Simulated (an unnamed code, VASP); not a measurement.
# CdF2 in two plane-wave programs, part 2 of 2

One calculation is typed for both programs; each brings its own data sets. How far apart do they land? The cell is taken from a series of runs on this material, whose earlier steps may have relaxed, scaled, displaced or heated it; both programs get it as it stands.

VASP 6.6.1 and the unnamed code.

So far: The starting structure; VASP: dielectric response, r2SCAN.

### 3. The unnamed code: dielectric response, r2SCAN

Level of this step: the unnamed code beside VASP: Kohn-Sham DFT, plane waves, r2SCAN (unnamed code).

The unnamed code runs on its default PAW (the set named soft_2) files.

The same cell, functional and mesh now go to the unnamed code, which takes its cutoff from its data sets.

The input, input.yaml:

```yaml
crystal:
  lattice:
    - [0.0, 2.694, 2.694]
    - [2.694, 0.0, 2.694]
    - [2.694, 2.694, 0.0]
  atoms:
    - { symbol: Cd, position: [0.0, 0.0, 0.0] }
    - { symbol: F, position: [0.75, 0.75, 0.75] }
    - { symbol: F, position: [0.25, 0.25, 0.25] }
kpoints:
  mp_grid: { grid: [7, 7, 7] }
scf:
  occupations: { method: fixed }
hamiltonian:
  xc: r2scan
  pseudopotentials: { kind: paw }
dielectric: {}
```

Run with:

```
$ dft run input.yaml --threads 4 --pin off --max-ram 8192MiB --backend cpu --events-out ev --progress --plain --runs-dir out
```

Numbers of over 12 decimals in the logs are rounded to 6 here.

The log of the run:

```text
Engine: dft, x86_64-unknown-linux-gnu
Pseudopotentials: kind: paw
Pseudopotential: Cd, paw, valence charge 20, recommended cutoff 500 eV (meta_gga), Cd.paw
Pseudopotential: F, paw, valence charge 7, recommended cutoff 500 eV (meta_gga), F.paw
Functional definition: r2SCAN
  parameter k0 = 0.174
  parameter k1 = 0.065
  parameter a1 = 4.9479
  exchange = r2scan_x(k0 = k0, k1 = k1, a1 = a1)
  correlation = r2scan_c
Crystal: 3 atoms, lattice volume = 39.104 Å³
Basis set: ecut = 500 eV, 965 PW (Γ), exchange–correlation on 120×120×120 points (64 copies of the dense FFT grid, shifted against one another)
Bands: 21, of which v1, the nominal top of the filled ones, is band 17 counted from 1 (16 counted from 0)
Symmetry: 48 space group operations
k-points: 40 of 343 (irreducible under 8 space group operations, time reversal used)
Non-local potential: Cd, projectors of the file, l = 0: 3, l = 1: 2, l = 2: 2, l = 3: 1
Non-local potential: F, projectors of the file, l = 0: 2, l = 1: 2, l = 2: 1
PAW form: soft (Blöchl's): semilocal exchange-correlation on the pseudo side does not see the compensation charge
PAW frozen core: Cd, regenerated for the run's functional (the file was generated under x = pbe(κ = 0.804, μ = 0.219515), c = pbe(β = 0.066725))
PAW frozen core: F, regenerated for the run's functional (the file was generated under x = pbe(κ = 0.804, μ = 0.219515), c = pbe(β = 0.066725))
PAW one-centre angular grid: Cd, 590 points (default); XC on 160 Gauss nodes
PAW one-centre angular grid: F, 302 points (default); XC on 160 Gauss nodes
Initial density: superposition of atomic densities (neutral atoms: chi_scale 0, normalization atom), corrected by the library's trained network
Initial wavefunctions: pseudopotential atomic-orbital guess
Functional: x = r2scan, c = r2scan; τ floored in thin density (d = 2e-4 eV/Å³)
SCF iter   1: F=—  HF=-9889.348869 eV  |F-HF|=—  |Δ(HF+E_count)|=         —  Δρ=1.09e-2  dr2=3.62e-2  dr2_τ=7.62e-2  ethr=1.77e-3  ⟨swp⟩=4.2  Hψ=3044  notcnv=0  defer=72
preconditioner: auto → none  [insulator: Δε(μ)=3.998 eV  Ē_g=17.724 eV  n_scr=14 (ndim 8)  ℏωp=30.3 eV  f_vac=0.142  ε∞_Penn≈3.9]
SCF iter   2: F=—  HF=-9889.378463 eV  |F-HF|=—  |Δ(HF+E_count)|=   2.96e-2  Δρ=6.30e-3  dr2=4.75e-3  dr2_τ=1.68e-3  ethr=1.07e-4  ⟨swp⟩=2.0  Hψ=1764  notcnv=0  defer=79
SCF iter   3: F=—  HF=-9889.378076 eV  |F-HF|=—  |Δ(HF+E_count)|=   3.87e-4  Δρ=2.38e-3  dr2=9.37e-4  dr2_τ=2.48e-4  ethr=1.40e-5  ⟨swp⟩=2.7  Hψ=1438  notcnv=0  defer=78
SCF iter   4: F=—  HF=-9889.378138 eV  |F-HF|=—  |Δ(HF+E_count)|=   6.19e-5  Δρ=8.75e-4  dr2=1.50e-4  dr2_τ=1.92e-5  ethr=2.76e-6  ⟨swp⟩=2.9  Hψ=1317  notcnv=0  defer=78
SCF iter   5: F=—  HF=-9889.378130 eV  |F-HF|=—  |Δ(HF+E_count)|=   7.86e-6  Δρ=1.47e-4  dr2=4.28e-6  dr2_τ=9.39e-7  ethr=4.41e-7  ⟨swp⟩=2.8  Hψ=1525  notcnv=0  defer=7
SCF iter   6: F=—  HF=-9889.378120 eV  |F-HF|=—  |Δ(HF+E_count)|=   1.00e-5  Δρ=3.49e-5  dr2=3.60e-7  dr2_τ=2.88e-8  ethr=1.26e-8  ⟨swp⟩=2.6  Hψ=1444  notcnv=0
SCF iter   7: F=—  HF=-9889.378130 eV  |F-HF|=—  |Δ(HF+E_count)|=   1.00e-5  Δρ=4.49e-6  dr2=5.63e-9  dr2_τ=5.10e-10  ethr=1.06e-9  ⟨swp⟩=2.7  Hψ=1386  notcnv=0
SCF iter   8: F=-9889.378130 eV  HF=-9889.378130 eV  |F-HF|=2.18e-11  |Δ(HF+E_count)|=  5.82e-11  Δρ=3.94e-7  dr2=4.30e-11  dr2_τ=3.55e-12  ethr=1.00e-12  ⟨swp⟩=2.0  Hψ=3172  notcnv=0
SCF 1 converged in 8 iterations: F = -9889.378130 eV  dr2 = 4.30e-11
  greatest PAW one-centre occupation: 1.003 electrons in one spin orbital (limit 2), on the Cd atom at site 0 (counted from 0), in its partial waves of l = 1
NSCF: frozen V_eff on 5 k-points
DFPT response loops at Γ: preconditioner auto → none (the input reference at scf.mixing.eps_inf says where Resta's filter doesn't serve); β = 0.50; Broyden in place of MSR1
SCF converged after 8 iterations
Free energy (F): -9889.378130 eV
Harris-Foulkes:  -9889.378130 eV  (|F-HF|=2.18e-11)
Internal energy: -9889.378130 eV  (E = F + TS)
E sigma→0 (E₀):  -9889.378130 eV
Fermi energy:    5.817341 eV
--- Per-component energies (eV) ---
  E_band       = -519.596412
  E_kinetic    = 922.481023
  E_local      = -4241.538119  (includes V_loc(G=0)·N_el)
  E_nonlocal   = 184.171148
  E_hartree    = 1881.949765
  E_xc         = -326.088141
  E_vxc        = -476.250939  (∫ρ·V_xc dr)
  E_paw        = -4515.871880  (= ΣΔE_a)
  E_vpaw       = -705.969051  (= ΣTr[D̂ρ^β])
  E_aug_tail   = 0.002260  (compensation charges beyond the density's cutoff)
  E_vtau       = 33.608080  (kinetic-family band-sum trace: ∫τ·v_τ [+ j·A + Jᵃ·Aᵃ] dr)
  E_ewald      = -3793.856633
  E_core_change = -0.627554  (= ΣΔE_core)
  E_smearing   = -0.000000  (= −TS)
  E_closure    = -0.000000  (closes the sum)
  Σ components = -9889.378130   (vs F -9889.378130, Δ=0.00e0)
--- Band table (eV; the first three rows and the last of 40) ---
  k-point 0: bands = [... 13 lower, 4.8876, 5.3650, 5.3650, 5.3650, 9.6716, 19.5159, 19.5159, 19.5159]
  k-point 1: bands = [... 13 lower, 4.7534, 5.2191, 5.3806, 5.3806, 10.3850, 18.5022, 19.8333, 19.8333]
  k-point 2: bands = [... 13 lower, 4.4093, 4.5652, 5.4259, 5.4259, 11.9608, 17.0638, 20.6261, 20.6261]
  k-point 39: bands = [... 13 lower, 4.0520, 4.5805, 5.3164, 5.8173, 14.7596, 17.4035, 18.1723, 19.6479]
--- Dielectric response (ions clamped): 1 representative field direction + reference, on 40 of 343 k-points (Σ response iterations 7) ---
  k mesh reduced under 8 symmetry operations, with k and −k counted as one. Each operation leaves every solved perturbation unchanged. A smaller set is not considered because the run solves the response to a homogeneous field
  ε∞ (high-frequency dielectric tensor):
        2.645996    -0.000000    -0.000000
        0.000000     2.645996    -0.000000
       -0.000000     0.000000     2.645996
  Born effective charges Z* (e; rows j = field, columns β = displacement):
    site 0:
         2.44289   -0.00000    0.00000
         0.00000    2.44289    0.00000
         0.00000   -0.00000    2.44289
    site 1:
        -1.22144    0.00000   -0.00000
        -0.00000   -1.22144   -0.00000
         0.00000    0.00000   -1.22144
    site 2:
        -1.22144    0.00000   -0.00000
        -0.00000   -1.22144   -0.00000
         0.00000    0.00000   -1.22144
  Z* charge neutrality: 6.411e-5 e pre-enforcement
  k-mesh period / interband length: 26.7 Å / 1.18 Å = 22.52 at k = (0.0000, 0.0000, 0.0000), direct gap 4.307 eV — 14 or more, which is no proof of convergence
```

Wall time 3.5 s (4 threads of Intel Xeon 6975P-C (Granite Rapids), shared host); peak memory 0.77 GiB.

Reading the cycles: dr2 is the Hartree energy of the density residual (eV), the measure of convergence; HF is the Harris–Foulkes estimate of the energy, which meets the free energy F at convergence.

### 4. Side by side

Known differences besides the potentials themselves: VASP keeps PBE cores, the unnamed code makes them for the functional; fixed occupations in the unnamed code, narrow Gaussian smearing in VASP; the data sets hold 34 valence electrons in the unnamed code (on its default PAW (the set named soft_2) files) and 26 in VASP; the cutoff is 500 eV in the unnamed code and 580 eV in VASP; VASP takes ε∞ from a finite field, the unnamed code from linear response. Total energies have different zeros and are not compared.

Compared:

```
quantity  unnamed  VASP  difference
   ε∞ xx    2.65  2.60     +1.88 %
   ε∞ yy    2.65  2.60     +1.88 %
   ε∞ zz    2.65  2.60     +1.88 %
```

### 5. Outcome

```yaml
difference_in_eps_infinity_xx_dielectric_response_r2scan: 1.9 %
```

**Reading.** The difference in ε∞ xx is 1.9 % (dielectric response, r2SCAN), within the 5 % picked in this series as the mark of a large difference. The data sets hold unlike numbers of valence electrons (34 in the unnamed code and 26 in VASP), so part of the differences may come from the potentials. Such differences can come from data sets, numerical settings and the points named under the comparisons, not from the functional's error against experiment.

[Lines on the potential files, build, host, timing and source positions are cut from VASP's logs without a mark.]

[Logs are printed without paths, hosts, clocks, repeated set-up lines and the standing remarks that a program may print on its own settings, such as how far it seeks lower states.]

[Hosts, paths, dates, database ids (printed as entryN), source tags and the programs' standing remarks are cut or masked in the printed files.]

[VASP runs that did not converge can be left out without a line of their own.]
